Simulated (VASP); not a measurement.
# Ta3Ru2 (P4/mmm) in VASP: single point with PBEsol

Aim: the single point of Ta3Ru2 with PBEsol.

Everything below comes from runs of VASP 6.6.1. Logs are shortened: lines on timing, memory, paths and dates and some standing lists are left out, and cuts for length are marked.

## (1) The cell of the first run

Symmetry: P4/mmm, No. 123, tetragonal system. Conventional cell: a = 3.093 Å, b = 3.093 Å, c = 16.105 Å, α = 90.00°, β = 90.00°, γ = 90.00°. Ta (site symmetry 4mm) has 4 Ru at 2.75 Å and 10 Ta at 2.76 to 3.38 Å within 3.6 Å. Ta (site symmetry 4mm) has 8 Ru at 2.68 to 2.70 Å and 6 Ta at 3.09 to 3.22 Å within 3.5 Å. Within 3.5 Å of Ta (site symmetry 4/mmm) lie 8 Ru at 2.69 Å and 6 Ta at 3.09 to 3.14 Å. Ta (site symmetry 4/mmm) has 12 Ta at 2.76 to 3.09 Å and 2 Ru at 3.36 Å within 3.6 Å. Within 3.5 Å of Ru (site symmetry 4mm) lie 9 Ta at 2.68 to 3.36 Å and 5 Ru at 3.09 to 3.12 Å. Ru (site symmetry 4mm) has 8 Ta at 2.69 to 2.70 Å and 6 Ru at 3.09 to 3.14 Å within 3.5 Å.

## (2) Single point, PBEsol (strain -0.030 along x and y, +0.030 along z)

INCAR reads:

```
SYSTEM = Ta3Ru2
PREC     = Accurate       ! precision mode
ENCUT    = 520            ! plane-wave cutoff, eV
EDIFF    = 1E-7           ! SCF threshold, eV
ISMEAR   = 0              ! smearing method
SIGMA    = 0.15           ! smearing width, eV
LREAL    = .False.        ! projectors in reciprocal space
LASPH    = .True.         ! aspherical terms in the spheres
NELM     = 60             ! most SCF steps
ALGO     = Fast           ! electronic algorithm
ISIF     = 2              ! what is computed and relaxed
LWAVE    = .False.        ! write WAVECAR
LCHARG   = .False.        ! write CHGCAR
GGA      = PS             ! functional
NBANDS   = 72             ! bands
```

KPOINTS reads:

```
Automatic mesh
0
Gamma
  12 12 4
  0 0 0
```

POSCAR reads:

```
Ta3Ru2
1.0
    3.0932811376      0.0000000000      0.0000000000
    0.0000000000      3.0932811376      0.0000000000
    0.0000000000      0.0000000000     16.1049803154
Ta Ru
6 4
Direct
    0.0000000000      0.0000000000      0.8952061979
    0.0000000000      0.0000000000      0.1047938021
    0.0000000000      0.0000000000      0.3047524220
    0.0000000000      0.0000000000      0.5000000000
    0.0000000000      0.0000000000      0.6952475780
    0.5000000000      0.5000000000      0.0000000000
    0.5000000000      0.5000000000      0.2087687761
    0.5000000000      0.5000000000      0.4025919502
    0.5000000000      0.5000000000      0.5974080498
    0.5000000000      0.5000000000      0.7912312239
```

Potentials or basis: VASP PAW PBE potentials, release 64 (Ta_pv, Ru_pv).

The run is started by

```sh
> cat potpaw_PBE.64/Ta_pv/POTCAR potpaw_PBE.64/Ru_pv/POTCAR > POTCAR
> mpirun -np 1 vasp_std > vasp.out
```

OUTCAR:

```text
SYSTEM = Ta3Ru2
   PREC = Accurate
   ENCUT = 520
   EDIFF = 1E-7
   ISMEAR = 0
   LREAL = .False.
   LASPH = .True.
   NELM = 60
   ISIF = 2
   GGA = PS

 ion  position               nearest neighbor table
   1  0.000  0.000  0.895-  10 2.75  10 2.75  10 2.75  10 2.75   6 2.76   6 2.76   6 2.76   6 2.76
                             5 3.22   2 3.38
   2  0.000  0.000  0.105-   7 2.75   7 2.75   7 2.75   7 2.75   6 2.76   6 2.76   6 2.76   6 2.76
                             3 3.22   1 3.38
   3  0.000  0.000  0.305-   7 2.68   7 2.68   7 2.68   7 2.68   8 2.70   8 2.70   8 2.70   8 2.70
                             4 3.14   2 3.22
   4  0.000  0.000  0.500-   8 2.69   9 2.69   8 2.69   9 2.69   8 2.69   9 2.69   8 2.69   9 2.69
                             3 3.14   5 3.14
   5  0.000  0.000  0.695-  10 2.68  10 2.68  10 2.68  10 2.68   9 2.70   9 2.70   9 2.70   9 2.70
                             4 3.14   1 3.22
   6  0.500  0.500  0.000-   1 2.76   2 2.76   1 2.76   2 2.76   1 2.76   2 2.76   1 2.76   2 2.76
                             7 3.36  10 3.36
   7  0.500  0.500  0.209-   3 2.68   3 2.68   3 2.68   3 2.68   2 2.75   2 2.75   2 2.75   2 2.75
                             8 3.12   6 3.36
   8  0.500  0.500  0.403-   4 2.69   4 2.69   4 2.69   4 2.69   3 2.70   3 2.70   3 2.70   3 2.70
                             7 3.12   9 3.14
   9  0.500  0.500  0.597-   4 2.69   4 2.69   4 2.69   4 2.69   5 2.70   5 2.70   5 2.70   5 2.70
                            10 3.12   8 3.14
  10  0.500  0.500  0.791-   5 2.68   5 2.68   5 2.68   5 2.68   1 2.75   1 2.75   1 2.75   1 2.75
                             9 3.12   6 3.36

  LATTYP: Found a simple tetragonal cell.
 ALAT       =     3.0932811376
 C/A-ratio  =     5.2064392465

  Lattice vectors:

 A1 = (   3.0932811376,   0.0000000000,   0.0000000000)
 A2 = (   0.0000000000,   3.0932811376,   0.0000000000)
 A3 = (   0.0000000000,   0.0000000000,  16.1049803154)

Analysis of symmetry for initial positions (statically):
=====================================================================
 Subroutine PRICEL returns:
 Original cell was already a primitive cell.

 Routine SETGRP: Setting up the symmetry group for a
 simple tetragonal supercell.

 Subroutine GETGRP returns: Found 16 space group operations
 (whereof 16 operations were pure point group operations)
 out of a pool of 16 trial point group operations.

The static configuration has the point symmetry D_4h.

Analysis of symmetry for dynamics (positions and initial velocities):
=====================================================================
 Subroutine PRICEL returns:
 Original cell was already a primitive cell.

 Routine SETGRP: Setting up the symmetry group for a
 simple tetragonal supercell.

 Subroutine GETGRP returns: Found 16 space group operations
 (whereof 16 operations were pure point group operations)
 out of a pool of 16 trial point group operations.

The dynamic configuration has the point symmetry D_4h.

 Subroutine INISYM returns: Found 16 space group operations
 (whereof 16 operations are pure point group operations),
 and found     1 'primitive' translations

----------------------------------------------------------------------------------------

                                     Primitive cell

  volume of cell :     154.0987

  direct lattice vectors                    reciprocal lattice vectors
     3.093281138  0.000000000  0.000000000     0.323281317  0.000000000  0.000000000
     0.000000000  3.093281138  0.000000000     0.000000000  0.323281317  0.000000000
     0.000000000  0.000000000 16.104980315     0.000000000  0.000000000  0.062092594

  length of vectors
     3.093281138  3.093281138 16.104980315     0.323281317  0.323281317  0.062092594

  position of ions in fractional coordinates (direct lattice)
     0.000000000  0.000000000  0.895206198
     0.000000000  0.000000000  0.104793802
     0.000000000  0.000000000  0.304752422
     0.000000000  0.000000000  0.500000000
     0.000000000  0.000000000  0.695247578
     0.500000000  0.500000000  0.000000000
     0.500000000  0.500000000  0.208768776
     0.500000000  0.500000000  0.402591950
     0.500000000  0.500000000  0.597408050
     0.500000000  0.500000000  0.791231224

  ion indices of the primitive-cell ions
   primitive index   ion index
                 1           1
                 2           2
                 3           3
                 4           4
                 5           5
                 6           6
                 7           7
                 8           8
                 9           9
                10          10

----------------------------------------------------------------------------------------

 KPOINTS: Automatic mesh

Automatic generation of k-mesh.
 Grid dimensions read from file:
 generate k-points for:   12   12    4

 Generating k-lattice:

  Cartesian coordinates                     Fractional coordinates (reciprocal lattice)
     0.026940110  0.000000000  0.000000000     0.083333333  0.000000000  0.000000000
     0.000000000  0.026940110  0.000000000     0.000000000  0.083333333  0.000000000
     0.000000000  0.000000000  0.015523148     0.000000000  0.000000000  0.250000000

  Length of vectors
     0.026940110  0.026940110  0.015523148

  Shift w.r.t. Gamma in fractional coordinates (k-lattice)
     0.000000000  0.000000000  0.000000000

 Subroutine IBZKPT returns following result:
 ===========================================

 Found     84 irreducible k-points:

 Following reciprocal coordinates:
            Coordinates               Weight
  0.000000  0.000000  0.000000      1.000000
  0.083333  0.000000  0.000000      4.000000
  0.166667  0.000000  0.000000      4.000000
  0.250000  0.000000  0.000000      4.000000
  0.333333  0.000000  0.000000      4.000000
  0.416667  0.000000  0.000000      4.000000
[... 16 lines left out ...]
  0.333333  0.333333  0.000000      4.000000
  0.416667  0.333333  0.000000      8.000000
 [... further k-points ...]
   k-points           NKPTS =     84   k-points in BZ     NKDIM =     84   number of bands    NBANDS=     72
   number of dos      NEDOS =    301   number of ions     NIONS =     10
   total plane-waves  NPLWV =  69120
   dimension x,y,z NGX =    24 NGY =   24 NGZ =  120
   dimension x,y,z NGXF=    48 NGYF=   48 NGZF=  240
   ions per type =               6   4
   NGX,Y,Z   is equivalent  to a cutoff of  12.90, 12.90, 12.39 a.u.
   NGXF,Y,Z  is equivalent  to a cutoff of  25.80, 25.80, 24.77 a.u.
 SYSTEM =  Ta3Ru2
   PREC   = accura    normal or accurate (medium, high low for compatibility)
   ISTART =      0    job   : 0-new  1-cont  2-samecut
   ICHARG =      2    charge: 1-file 2-atom 10-const
   ISPIN  =      1    spin polarized calculation?
   LNONCOLLINEAR =      F non collinear calculations
   LSORBIT =      F    spin-orbit coupling
   LASPH  =      T    aspherical Exc in radial PAW
   ENCUT  =  520.0 eV  38.22 Ry    6.18 a.u.   5.75  5.75 29.94*2*pi/ulx,y,z
   NELM   =     60;   NELMIN=  2; NELMDL= -5     # of ELM steps
   EDIFF  = 0.1E-06   stopping-criterion for ELM
   LREAL  =      F    real-space projection
   EDIFFG = 0.1E-05   stopping-criterion for IOM
   NSW    =      0    number of steps for IOM
   IBRION =     -1    ionic relax: 0-MD 1-quasi-New 2-CG
   NFREE  =      0    steps in history (QN), initial steepest desc. (CG)
   ISIF   =      2    stress and relaxation
   ISYM   =      2    0-nonsym 1-usesym 2-fastsym
   POTIM  = 0.5000    time-step for ionic-motion
   TEBEG  =    0.0;   TEEND  =   0.0 temperature during run
   PSTRESS=    0.0 pullay stress
   NELECT =     122.0000    total number of electrons
   NUPDOWN=      -1.0000    fix difference up-down
   EMIN   =  10.00;   EMAX   =-10.00  energy-range for DOS
   EFERMI =   0.00;   METHOD = LEGACY
   ISMEAR =     0;   SIGMA  =   0.15  broadening in eV -4-tet -1-fermi 0-gaus
   EFERMI_NEDOS =   21; number of points for ismear=-14 and -15
   IALGO  =     68    algorithm
   IMIX   =      4    mixing-type and parameters
     AMIX     =   0.40;   BMIX     =  1.00
     AMIX_MAG =   1.60;   BMIX_MAG =  1.00
  volume/ion in A,a.u.               =      15.41       103.99
  Fermi-wavevector in a.u.,A,eV,Ry     =   1.514474  2.861941 31.206745  2.293631
  Thomas-Fermi vector in A             =   2.624127
   LORBIT       =      0    0 simple, 1 ext, 2 COOP (PROOUT), +10 PAW based schemes
   GGA     = PS    functional components
   LHFCALC =     F    Hartree Fock is set to
   AEXX    =    0.0000 exact exchange contribution
   IVDW    =     0    specifies the selected vdW correction
   LEPSILON=     F    determine dielectric tensor
   LRPA    =     F    only Hartree local field effects (RPA)
 non-spin polarized calculation
 RMM-DIIS sequential band-by-band and
 Gauss-broadening in eV      SIGMA  =   0.15
  energy-cutoff  :      520.00
  volume of cell :      154.10
 maximum number of plane-waves:      4184
 NGX is ok and might be reduce to    24
   NGX = 11   NGY = 11   NGZ = 59

 number of electron     122.0000032 magnetization

 Free energy of the ion-electron system (eV)
  ---------------------------------------------------
  ext. energy  EPLUGINS =         0.00000000
  ---------------------------------------------------
  free energy    TOTEN  =      -118.34728589 eV

  energy without entropy =     -118.22617334  energy(sigma->0) =     -118.28672961

 E-fermi :   9.2182     XC(G=0): -13.5451

 val. band max:        9.2172953638   @ k =   0.0000   0.0000   0.0000
 cond. band min:       9.2188714152   @ k =   0.4167   0.0833   0.0000
 fundamental gap:      0.0015760514
 Fermi energy:         9.2182042783

 k-point     1 :       0.0000    0.0000    0.0000
  band No.  band energies     occupation
      1     -34.1922      2.00000
      2     -34.1402      2.00000
      3     -34.0790      2.00000
      4     -34.0790      2.00000
      5     -34.0670      2.00000
      6     -34.0670      2.00000
[... 64 lines left out ...]
     71      10.9084      0.00000
     72      10.9836      0.00000

 k-point     2 :       0.0833    0.0000    0.0000
  band No.  band energies     occupation
      1     -34.1930      2.00000
      2     -34.1397      2.00000
      3     -34.0884      2.00000
      4     -34.0778      2.00000
      5     -34.0774      2.00000
      6     -34.0659      2.00000
[... 64 lines left out ...]
     71      10.6182      0.00000
     72      10.9414      0.00000

 k-point     3 :       0.1667    0.0000    0.0000
  band No.  band energies     occupation
      1     -34.1951      2.00000
      2     -34.1387      2.00000
      3     -34.1140      2.00000
      4     -34.1068      2.00000
      5     -34.0732      2.00000
      6     -34.0627      2.00000
[... 1564 lines left out ...]
     71      11.5193      0.00000
     72      12.0258      0.00000

 k-point    24 :       0.4167    0.3333    0.0000
  band No.  band energies     occupation
      1     -34.2099      2.00000
      2     -34.1976      2.00000
      3     -34.1813      2.00000
      4     -34.1753      2.00000
      5     -34.1654      2.00000
      6     -34.1125      2.00000
[... 64 lines left out ...]
     71      11.7661      0.00000
     72      13.0775      0.00000

 [... further k-points ...]
[... 5 lines left out ...]
  --------------------------------------------------------------------------------------
  -------------------------------------------------------------------------------------
  Total       10.6576282     10.6576282      5.3690395      0.0000000     -0.0000000      0.0000000
  in kB      110.8082671    110.8082671     55.8223600      0.0000000     -0.0000000      0.0000000
  external PRESSURE =      92.4796314 kB  Pullay stress =       0.0000000 kB

 VOLUME and BASIS-vectors are now :
 -----------------------------------------------------------------------------
  energy-cutoff  :      520.00
  volume of cell :      154.10
      direct lattice vectors                 reciprocal lattice vectors
     3.093281138  0.000000000  0.000000000     0.323281317  0.000000000  0.000000000
     0.000000000  3.093281138  0.000000000     0.000000000  0.323281317  0.000000000
     0.000000000  0.000000000 16.104980315     0.000000000  0.000000000  0.062092594

 POSITION                                       TOTAL-FORCE (eV/Angst)
 -----------------------------------------------------------------------------------
      0.00000      0.00000     14.41728         0.000000     -0.000000     -0.190492
      0.00000      0.00000      1.68770         0.000000     -0.000000      0.190492
      0.00000      0.00000      4.90803         0.000000     -0.000000     -0.007156
      0.00000      0.00000      8.05249         0.000000      0.000000      0.000000
      0.00000      0.00000     11.19695         0.000000      0.000000      0.007156
      1.54664      1.54664      0.00000         0.000000      0.000000      0.000000
      1.54664      1.54664      3.36222         0.000000     -0.000000     -0.361661
      1.54664      1.54664      6.48374        -0.000000     -0.000000     -0.124611
      1.54664      1.54664      9.62124         0.000000      0.000000      0.124611
      1.54664      1.54664     12.74276         0.000000      0.000000      0.361661
 -----------------------------------------------------------------------------------
    total drift:                                0.000000     -0.000000      0.000000

  FREE ENERGIE OF THE ION-ELECTRON SYSTEM (eV)
  ---------------------------------------------------
  free  energy   TOTEN  =      -118.3472858882 eV

  energy  without entropy=     -118.2261733358  energy(sigma->0) =     -118.28672961
```

Wall time 43 min (1 thread of Oxide Virtual Turin-like, shared host); peak memory 0.69 GiB.

What came out:

- Free energy: -118.3473 eV
- Pressure: 9.2 GPa
- Largest force: 0.362 eV/Å
- Band gap on the k mesh: zero (bands 61 and 62 overlap by 0.68 eV)

Forces on the atoms (eV/Å):
```
Ta   0.000  0.000 -0.190
Ta   0.000  0.000  0.190
Ta   0.000  0.000 -0.007
Ta   0.000  0.000  0.000
Ta   0.000  0.000  0.007
Ta   0.000  0.000  0.000
Ru   0.000  0.000 -0.362
Ru   0.000  0.000 -0.125
Ru   0.000  0.000  0.125
Ru   0.000  0.000  0.362
```

Caveat: the cell differs from its parent crystal (strain -0.030 along x and y, +0.030 along z); the cell stands under pressure; the PAW data sets were made with another functional, which shifts forces and pressure a little; spin-orbit coupling is left out, which moves the levels of the heavy elements.
